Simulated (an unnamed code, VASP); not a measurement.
# Li2Se in two plane-wave programs, part 2 of 2

Aim: how closely do two programs agree when they are given the same cell, functional and k mesh? The structure shown is the end of the unnamed-code relaxation below.

VASP 6.6.1 and the unnamed code.

So far: Starting point; the unnamed code: relaxation, HSE06.

## 3. VASP: single point, HSE06

Level of this step: HSE06; plane waves and PAW (Li_sv, Se) (VASP).

The same cell, functional, mesh and smearing now go to VASP, with its own data sets.

Lines of VASP's logs that name or quote its potential files are left out.

The run reads the wave functions of an earlier VASP run, which isn't shown here.

File INCAR:

```
SYSTEM = Li2Se
PREC = Accurate
ENCUT = 650
EDIFF = 1E-06
NELM = 100
ISMEAR = 0
SIGMA = 0.02
LREAL = .FALSE.
ALGO = Normal
LHFCALC = .TRUE.
AEXX = 0.25
GGA = PE
HFSCREEN = 0.208
LASPH = .TRUE.
NBANDS = 12
PRECFOCK = Fast
LORBIT = 11
LWAVE = .FALSE.
LCHARG = .FALSE.
KPAR = 8
ISIF = 2
```

File POSCAR:

```
Li2Se
1.0
    0.0000000000      2.9845504156      2.9845504156
    2.9845504156      0.0000000000      2.9845504156
    2.9845504156      2.9845504156      0.0000000000
Li Se
2 1
Direct
    0.2500000000      0.2500000000      0.2500000000
    0.7500000000      0.7500000000      0.7500000000
    0.0000000000      0.0000000000      0.0000000000
```

File KPOINTS:

```
Automatic mesh
0
Gamma
6 6 6
0 0 0
```

The projector-augmented-wave data sets are Li_sv and Se (PBE family, release 64).

Launch:

```sh
mpirun -np 8 vasp_std
```

Numbers of over 12 decimals in the logs are rounded to 6 here.

The program printed:

```text
[banner, memory and clock lines left out]
running    8 mpi-ranks, on    1 nodes
 distrk:  each k-point on    1 cores,    8 groups
 distr:  one band on    1 cores,    1 groups

 POSCAR found type information on POSCAR LiSe
 POSCAR found :  2 types and       3 ions
|                                                                             |
|           W    W    AA    RRRRR   N    N  II  N    N   GGGG   !!!           |
|           W    W   A  A   R    R  NN   N  II  NN   N  G    G  !!!           |
|           W    W  A    A  R    R  N N  N  II  N N  N  G       !!!           |
|           W WW W  AAAAAA  RRRRR   N  N N  II  N  N N  G  GGG   !            |
|           WW  WW  A    A  R   R   N   NN  II  N   NN  G    G                |
|           W    W  A    A  R    R  N    N  II  N    N   GGGG   !!!           |
|                                                                             |
|     For optimal performance we recommend to set                             |
|       NCORE = 2 up to number-of-cores-per-socket                            |
|     NCORE specifies how many cores store one orbital (NPAR=cpu/NCORE).      |
|     This setting can greatly improve the performance of VASP for DFT.       |
|     The default, NCORE=1 might be grossly inefficient on modern             |
|     multi-core architectures or massively parallel machines. Do your        |
|     Unfortunately you need to use the default for GW and RPA                |
|     calculations (for HF NCORE is supported but not extensively tested      |
|     yet).                                                                   |
|                                                                             |

 LDA part: xc-table for (Slater+PW92), standard interpolation
 found WAVECAR, reading the header
 POSCAR, INCAR and KPOINTS ok, starting setup
 FFT: planning ... GRIDC
 FFT: planning ... GRID_SOFT
 FFT: planning ... GRID
 reading WAVECAR
 the WAVECAR file was read successfully
 initial charge from wavefunction
 entering main loop
       N       E                     dE             d eps       ncg     rms          rms(c)
DAV:   1    -0.125639773262E+02   -0.12564E+02   -0.32205E-01   384   0.531E+00    0.174E+00
DAV:   2    -0.125661321440E+02   -0.21548E-02   -0.87326E-03   520   0.831E-01    0.116E+00
DAV:   3    -0.125656142561E+02    0.51789E-03   -0.32634E-04   564   0.174E-01    0.671E-01
DAV:   4    -0.125654066579E+02    0.20760E-03   -0.54052E-05   464   0.613E-02    0.382E-01
DAV:   5    -0.125653425572E+02    0.64101E-04   -0.30688E-05   560   0.417E-02    0.215E-01
DAV:   6    -0.125653224734E+02    0.20084E-04   -0.80347E-06   468   0.231E-02    0.120E-01
DAV:   7    -0.125653167030E+02    0.57704E-05   -0.33513E-06   416   0.158E-02    0.654E-02
DAV:   8    -0.125653157087E+02    0.99425E-06   -0.10944E-06   352   0.872E-03
   1 F= -.12565316E+02 E0= -.12565316E+02  d E =-.257259E-12
```

From OUTCAR (step 3):

```text
ion  position               nearest neighbor table
   1  0.250  0.250  0.250-   3 2.58   3 2.58   3 2.58   3 2.58
   2  0.750  0.750  0.750-   3 2.58   3 2.58   3 2.58   3 2.58
   3  0.000  0.000  0.000-   1 2.58   2 2.58   2 2.58   2 2.58   2 2.58   1 2.58   1 2.58   1 2.58

  LATTYP: Found a face centered cubic cell.
 ALAT       =     5.9691008312

 Subroutine GETGRP returns: Found 48 space group operations
 (whereof 48 operations were pure point group operations)

The static configuration has the point symmetry O_h .

 Found     16 irreducible k-points:

   k-points           NKPTS =     16   k-points in BZ     NKDIM =    216   number of bands    NBANDS=     12

   dimension x,y,z NGX =    36 NGY =   36 NGZ =   36
   dimension x,y,z NGXF=    72 NGYF=   72 NGZF=   72

   ENCUT  =  650.0 eV  47.77 Ry    6.91 a.u.   8.77  8.77  8.77*2*pi/ulx,y,z

   NELECT =      12.0000    total number of electrons

 k-points in reciprocal lattice and weights: Automatic mesh
   0.00000000  0.00000000  0.00000000       0.005
   0.16666667  0.00000000  0.00000000       0.037
   0.33333333  0.00000000  0.00000000       0.037
   0.50000000  0.00000000  0.00000000       0.019
   0.16666667  0.16666667  0.00000000       0.028
   0.33333333  0.16666667  0.00000000       0.111
   0.50000000  0.16666667  0.00000000       0.111
  -0.33333333  0.16666667  0.00000000       0.111
  -0.16666667  0.16666667  0.00000000       0.056
[...]
-0.33333333  0.33333333  0.16666667       0.111
  -0.33333333  0.50000000  0.16666667       0.056

  exchange ACFDT corr.  =         0.00000000  see jH, gK, PRB 81, 115126

 average (electrostatic) potential at core
       1 -57.0786       2 -57.0786       3 -51.5489

 E-fermi :   0.5347

 k-point     1 :       0.0000    0.0000    0.0000
  band No.  band energies     occupation
    ...
      2     -47.2627      2.00000
      3     -12.0695      2.00000
      4       0.4447      2.00000
      5       0.4447      2.00000
      6       0.4447      2.00000
      7       4.8742      0.00000
      8       7.1206      0.00000
      9       7.1206      0.00000
     10       7.1206      0.00000
     11      12.2595      0.00000
    ...

 k-point     2 :       0.1667    0.0000    0.0000
  band No.  band energies     occupation
    ...
      2     -47.2644      2.00000
      3     -11.9681      2.00000
      4      -0.6523      2.00000
      5       0.2784      2.00000
      6       0.2784      2.00000
      7       5.6268      0.00000
      8       7.5059      0.00000
      9       7.5059      0.00000
     10       7.8033      0.00000
     11      10.7460      0.00000
    ...

 k-point     3 :       0.3333    0.0000    0.0000
  band No.  band energies     occupation
    ...
      2     -47.2690      2.00000
      3     -11.7475      2.00000
      4      -2.1671      2.00000
      5      -0.0082      2.00000
      6      -0.0082      2.00000
      7       6.3828      0.00000
      8       7.6329      0.00000
      9       7.6329      0.00000
     10       9.0766      0.00000
     11      11.2836      0.00000
    ...

  Total       -0.0739551     -0.0739551     -0.0739551     -0.0000000      0.0000000      0.0000000
  in kB       -2.2284965     -2.2284965     -2.2284965     -0.0000000      0.0000000      0.0000000
  external PRESSURE =      -2.2284965 kB  Pullay stress =       0.0000000 kB

  energy-cutoff  :      650.00
  volume of cell :       53.17
      direct lattice vectors                 reciprocal lattice vectors
     0.000000000  2.984550416  2.984550416    -0.167529420  0.167529420  0.167529420
     2.984550416  0.000000000  2.984550416     0.167529420 -0.167529420  0.167529420
     2.984550416  2.984550416  0.000000000     0.167529420  0.167529420 -0.167529420

 POSITION                                       TOTAL-FORCE (eV/Angst)
 -----------------------------------------------------------------------------------
      1.49228      1.49228      1.49228        -0.000000     -0.000000     -0.000000
      4.47683      4.47683      4.47683         0.000000      0.000000      0.000000
      0.00000      0.00000      0.00000         0.000000      0.000000      0.000000
 -----------------------------------------------------------------------------------
    total drift:                                0.000000      0.000000      0.000000

  FREE ENERGIE OF THE ION-ELECTRON SYSTEM (eV)
  ---------------------------------------------------
  free  energy   TOTEN  =       -12.5653157087 eV

  energy  without entropy=      -12.5653157087  energy(sigma->0) =      -12.56531571

 total charge
# of ion       s       p       d       tot
------------------------------------------
    1        2.018   0.059   0.000   2.077
    2        2.018   0.059   0.000   2.077
    3        1.431   2.557   0.004   3.991
--------------------------------------------------
tot          5.467   2.675   0.004   8.145

[... 3 further parts left out ...]
```

The PAW data sets were made with PBE, which is usual practice but a small mismatch for other functionals.

## 4. Differences

Known differences besides the potentials themselves: exact exchange at q = 0 is treated differently, which shows on coarse meshes; VASP keeps PBE cores, the unnamed code makes them for the functional; the data sets hold 22 valence electrons in the unnamed code (on its default PAW (the set named soft_2) files) and 12 in VASP; the cutoff is 420 eV in the unnamed code and 650 eV in VASP; the unnamed code's pressure holds a Pulay correction, VASP's none; VASP takes a coarser grid for exact exchange (PRECFOCK = Fast). Total energies have different zeros and are not compared.

Both answers:

```tsv
quantity	unnamed code	VASP	difference
pressure (GPa)	0.00	-0.22	+0.22
gap on the k mesh (eV)	3.809	3.818	-0.009
```

A gap on the mesh is an upper bound, since the band edges may lie between its points.

## 5. What came out

* difference in gap on the k mesh (single point, HSE06): -0.0090 eV

In words: The difference in gap on the k mesh is -0.0090 eV (single point, HSE06), within the 0.08 eV picked in this series as the mark of a large difference. The data sets hold unlike numbers of valence electrons (22 in the unnamed code and 12 in VASP), so part of the differences may come from the potentials. 1 further pair of this series is not shown here. How closely two codes agree says nothing of how well the functional describes the real material.

[Lines on the potential files, build, host, timing and source positions are cut from VASP's logs without a mark.]

[Logs are printed without paths, hosts, clocks, repeated set-up lines and the standing remarks that a program may print on its own settings, such as how far it seeks lower states.]

[Hosts, paths, dates, database ids (printed as entryN), source tags and the programs' standing remarks are cut or masked in the printed files.]

[VASP runs that did not converge can be left out without a line of their own.]
